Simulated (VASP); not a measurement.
# BaRh2 (P1) in VASP: single point with PBEsol+D4

Aim: the single point of BaRh2 with PBEsol+D4.

All numbers are computed with VASP 6.6.1; they aren't measurements. Logs are shortened: lines on timing, memory, paths and dates and some standing lists are left out, and cuts for length are marked.

## (1) The cell of the first run

The typed cell holds 6 atoms: a = 5.592 Å, b = 5.592 Å, c = 5.592 Å, α = 60.00°, β = 60.00°, γ = 60.00°.

## (2) Single point, PBEsol+D4

INCAR reads:

```
PREC = Accurate
ENCUT = 400
EDIFF = 1E-6
ISMEAR = -1
SIGMA = 0.1
LREAL = False
LASPH = True
NELM = 120
ALGO = Normal
ISIF = 2
LWAVE = False
LCHARG = False
GGA = PS
IVDW = 13
NBANDS = 49
GGA_COMPAT = False
```

KPOINTS reads:

```
regular mesh
0
Gamma
  2 2 2
```

POSCAR reads:

```
BaRh2
1.0
    0.0000000000      3.9540520000      3.9540520000
    3.9540520000      0.0000000000      3.9540520000
    3.9540520000      3.9540520000      0.0000000000
Ba Rh
2 4
Direct
    0.4954780564      0.4952592935      0.4902869259
    0.7468566422      0.7417970224      0.7644201442
    0.1542449366      0.1103408605      0.6286038980
    0.1449625599      0.6245108815      0.1250065755
    0.1071612108      0.1184342037      0.1364640627
    0.6180865856      0.1370886119      0.1170160382
```

Potentials or basis: VASP PAW PBE potentials, release 64 (Ba_sv, Rh_pv).

Command:

```sh
$ cat potpaw_PBE.64/Ba_sv/POTCAR potpaw_PBE.64/Rh_pv/POTCAR > POTCAR
$ mpirun -np 1 vasp_std > vasp.out
```

OUTCAR:

```text
PREC = Accurate
   ENCUT = 400
   EDIFF = 1E-6
   ISMEAR = -1
   LREAL = False
   LASPH = True
   NELM = 120
   ISIF = 2
   GGA = PS
   IVDW = 13

 ion  position               nearest neighbor table
   1  0.495  0.495  0.490-   4 3.11   3 3.14   6 3.20   5 3.20   5 3.26   3 3.27   6 3.28   2 3.31
                             4 3.34   6 3.35   5 3.37   4 3.41   2 3.42   2 3.44   3 3.47   2 3.53
   2  0.747  0.742  0.764-   4 3.15   3 3.15   6 3.19   5 3.23   5 3.26   6 3.26   5 3.31   1 3.31
                             4 3.33   3 3.34   4 3.34   3 3.38   6 3.39   1 3.42   1 3.44   1 3.53
   3  0.154  0.110  0.629-   6 2.73   5 2.74   4 2.75   4 2.85   5 2.87   6 2.87   1 3.14   2 3.15
                             1 3.27   2 3.34   2 3.38   1 3.47
   4  0.145  0.625  0.125-   6 2.69   5 2.69   3 2.75   3 2.85   6 2.91   5 2.91   1 3.11   2 3.15
                             2 3.33   1 3.34   2 3.34   1 3.41
   5  0.107  0.118  0.136-   4 2.69   6 2.74   3 2.74   6 2.86   3 2.87   4 2.91   1 3.20   2 3.23
                             2 3.26   1 3.26   2 3.31   1 3.37
   6  0.618  0.137  0.117-   4 2.69   3 2.73   5 2.74   5 2.86   3 2.87   4 2.91   2 3.19   1 3.20
                             2 3.26   1 3.28   1 3.35   2 3.39

  LATTYP: Found a face centered cubic cell.
 ALAT       =     7.9081040000

  Lattice vectors:

 A1 = (   0.0000000000,   3.9540520000,   3.9540520000)
 A2 = (   3.9540520000,   0.0000000000,   3.9540520000)
 A3 = (   3.9540520000,   3.9540520000,   0.0000000000)

Analysis of symmetry for initial positions (statically):
=====================================================================
 Subroutine PRICEL returns:
 Original cell was already a primitive cell.

 Routine SETGRP: Setting up the symmetry group for a
 face centered cubic supercell.

 Subroutine GETGRP returns: Found  1 space group operations
 (whereof  1 operations were pure point group operations)
 out of a pool of 48 trial point group operations.

The static configuration has the point symmetry C_1 .

Analysis of symmetry for dynamics (positions and initial velocities):
=====================================================================
 Subroutine PRICEL returns:
 Original cell was already a primitive cell.

 Routine SETGRP: Setting up the symmetry group for a
 face centered cubic supercell.

 Subroutine GETGRP returns: Found  1 space group operations
 (whereof  1 operations were pure point group operations)
 out of a pool of 48 trial point group operations.

The dynamic configuration has the point symmetry C_1 .

 Subroutine INISYM returns: Found  1 space group operations
 (whereof  1 operations are pure point group operations),
 and found     1 'primitive' translations
[... 91 lines left out ...]
   NFREE  =      0    steps in history (QN), initial steepest desc. (CG)
   ISIF   =      2    stress and relaxation
   ISYM   =      2    0-nonsym 1-usesym 2-fastsym
   POTIM  = 0.5000    time-step for ionic-motion
   TEBEG  =    0.0;   TEEND  =   0.0 temperature during run
   PSTRESS=    0.0 pullay stress
   NELECT =      80.0000    total number of electrons
   NUPDOWN=      -1.0000    fix difference up-down
   EMIN   =  10.00;   EMAX   =-10.00  energy-range for DOS
   EFERMI =   0.00;   METHOD = LEGACY
   ISMEAR =    -1;   SIGMA  =   0.10  broadening in eV -4-tet -1-fermi 0-gaus
   EFERMI_NEDOS =   21; number of points for ismear=-14 and -15
   IALGO  =     38    algorithm
   IMIX   =      4    mixing-type and parameters
     AMIX     =   0.40;   BMIX     =  1.00
     AMIX_MAG =   1.60;   BMIX_MAG =  1.00
  volume/ion in A,a.u.               =      20.61       139.06
  Fermi-wavevector in a.u.,A,eV,Ry     =   1.415965  2.675785 27.279086  2.004956
  Thomas-Fermi vector in A             =   2.537349
   LORBIT       =      0    0 simple, 1 ext, 2 COOP (PROOUT), +10 PAW based schemes
   GGA     = PS    functional components
   LHFCALC =     F    Hartree Fock is set to
   AEXX    =    0.0000 exact exchange contribution
   IVDW    =    13    specifies the selected vdW correction
   LEPSILON=     F    determine dielectric tensor
   LRPA    =     F    only Hartree local field effects (RPA)
 non-spin polarized calculation
  energy-cutoff  :      400.00
  volume of cell :      123.64
 maximum number of plane-waves:      2272
   NGX = 19   NGY = 19   NGZ = 19

 number of electron      80.0000000 magnetization

 Free energy of the ion-electron system (eV)
  ---------------------------------------------------
  ext. energy  EPLUGINS =         0.00000000
  ---------------------------------------------------
  free energy    TOTEN  =       -37.57145619 eV

  energy without entropy =      -37.20649291  energy(sigma->0) =      -37.38897455

 E-fermi :   6.3648     XC(G=0): -11.8277

 val. band max:        6.3401437200   @ k =   0.5000   0.0000   0.5000
 cond. band min:       6.3685082542   @ k =   0.5000   0.5000   0.5000
 fundamental gap:      0.0283645342
 Fermi energy:         6.3647785131

 k-point     1 :       0.0000    0.0000    0.0000
  band No.  band energies     occupation
      1     -39.4102      2.00000
      2     -39.1246      2.00000
      3     -39.1207      2.00000
      4     -39.1128      2.00000
      5     -38.9774      2.00000
      6     -38.9729      2.00000
[... 405 lines left out ...]
     48      10.8828      0.00000
     49      11.0529      0.00000

------------------------ aborting loop because EDIFF is reached ----------------------------------------

  DFT-D4 for vdW energy calculation

  Edisp (eV):   -1.82230

  FORCE on cell =-STRESS in cart. coord.  units (eV):
  Direction    XX          YY          ZZ          XY          YZ          ZX
  --------------------------------------------------------------------------------------
  -------------------------------------------------------------------------------------
  Total      -4.22450    -4.53982    -4.40448     0.19979    -0.12989    -0.03717
  in kB     -54.74299   -58.82905   -57.07528     2.58899    -1.68317    -0.48163
  external pressure =      -56.88 kB  Pullay stress =        0.00 kB

 VOLUME and BASIS-vectors are now :
 -----------------------------------------------------------------------------
  energy-cutoff  :      400.00
  volume of cell :      123.64
      direct lattice vectors                 reciprocal lattice vectors
     0.000000000  3.954052000  3.954052000    -0.126452561  0.126452561  0.126452561
     3.954052000  0.000000000  3.954052000     0.126452561 -0.126452561  0.126452561
     3.954052000  3.954052000  0.000000000     0.126452561  0.126452561 -0.126452561

 POSITION                                       TOTAL-FORCE (eV/Angst)
 -----------------------------------------------------------------------------------
      3.89690      3.89777      3.91743         0.461225      0.655169      0.220393
      5.95566      5.97567      5.88621        -0.302657     -0.123552      0.417830
      2.92183      3.09543      1.04619         0.112661     -0.711106     -0.413723
      2.96363      1.06747      3.04254        -0.116989     -0.466814     -0.482752
      1.00788      0.96331      0.89202        -0.198433      0.183786      0.476904
      1.00474      2.90663      2.98600         0.044193      0.462518     -0.218652
 -----------------------------------------------------------------------------------
    total drift:                               -0.000075     -0.000447     -0.000297

  FREE ENERGIE OF THE ION-ELECTRON SYSTEM (eV)
  ---------------------------------------------------
  free  energy   TOTEN  =       -39.3937610389 eV

  energy  without entropy=      -39.0287977541  energy(sigma->0) =      -39.21127940
```

OSZICAR:

```text
N       E                     dE             d eps       ncg     rms          rms(c)
DAV:   1     0.796271092765E+03    0.79627E+03   -0.41071E+04   864   0.141E+03
DAV:   2     0.225915282142E+01   -0.79401E+03   -0.76402E+03   904   0.444E+02
DAV:   3    -0.389981102624E+02   -0.41257E+02   -0.39039E+02  1029   0.949E+01
DAV:   4    -0.404175098919E+02   -0.14194E+01   -0.14112E+01   967   0.139E+01
DAV:   5    -0.404597470904E+02   -0.42237E-01   -0.42213E-01  1005   0.225E+00    0.194E+01
DAV:   6    -0.385755084975E+02    0.18842E+01   -0.23968E+01   913   0.253E+01    0.616E+00
DAV:   7    -0.378002518764E+02    0.77526E+00   -0.40213E+00   906   0.119E+01    0.603E+00
DAV:   8    -0.376850505595E+02    0.11520E+00   -0.12331E+00   903   0.599E+00    0.435E+00
DAV:   9    -0.375978949404E+02    0.87156E-01   -0.38052E-01   999   0.370E+00    0.148E+00
DAV:  10    -0.376175137928E+02   -0.19619E-01   -0.24236E-01   864   0.403E+00    0.207E+00
DAV:  11    -0.375720261856E+02    0.45488E-01   -0.95299E-02   894   0.262E+00    0.259E-01
DAV:  12    -0.375716046154E+02    0.42157E-03   -0.51467E-03   880   0.433E-01    0.166E-01
DAV:  13    -0.375716729316E+02   -0.68316E-04   -0.12374E-03   935   0.326E-01    0.164E-01
DAV:  14    -0.375714594403E+02    0.21349E-03   -0.54847E-04   944   0.205E-01    0.363E-02
DAV:  15    -0.375714564116E+02    0.30287E-05   -0.48489E-05   957   0.395E-02    0.103E-02
DAV:  16    -0.375714561948E+02    0.21672E-06   -0.15181E-06   600   0.889E-03
   1 F= -.39393761E+02 E0= -.39211279E+02  d E =-.364963E+00
```

stdout:

```text
POSCAR found type information on POSCAR BaRh
 POSCAR found :  2 types and       6 ions
 scaLAPACK will be used
 -----------------------------------------------------------------------------
|                                                                             |
|                                                                             |
|     You enforced a specific xc type in the INCAR file but a different       |
|     I HOPE YOU KNOW WHAT YOU ARE DOING!                                     |
|                                                                             |
 -----------------------------------------------------------------------------

 LDA part: xc-table for (Slater+PW92), standard interpolation
 POSCAR, INCAR and KPOINTS ok, starting setup
 FFT: planning ... GRIDC
 FFT: planning ... GRID_SOFT
 FFT: planning ... GRID
 WAVECAR not read
 entering main loop
```

It took 54 s on 1 thread of Intel Xeon 8481C, shared host; peak memory 0.21 GiB.

What came out:

```
Free energy                : -39.3938 eV
Pressure                   : -5.7 GPa
Largest force              : 0.831 eV/Å
Band gap on the k mesh     : zero (bands 40 and 41 overlap by 0.63 eV)
Dispersion energy per atom : -0.304 eV
```

Forces in eV/Å, atoms in the order of the input:
```
Ba   0.461  0.655  0.220
Ba  -0.303 -0.124  0.418
Rh   0.113 -0.711 -0.414
Rh  -0.117 -0.467 -0.483
Rh  -0.198  0.184  0.477
Rh   0.044  0.463 -0.219
```

Stress tensor (GPa, compression positive):
```
-5.47  0.26 -0.05
 0.26 -5.88 -0.17
-0.05 -0.17 -5.71
```

Caveat: the k points lie up to 0.69 Å⁻¹ apart, too coarse for converged energies and pressures of a metal; the PAW data sets were made with another functional, which shifts forces and pressure a little; spin-orbit coupling is left out, which moves the levels of the heavy elements.

The gap in the log of VASP goes by the Fermi energy; the results here count the filled bands.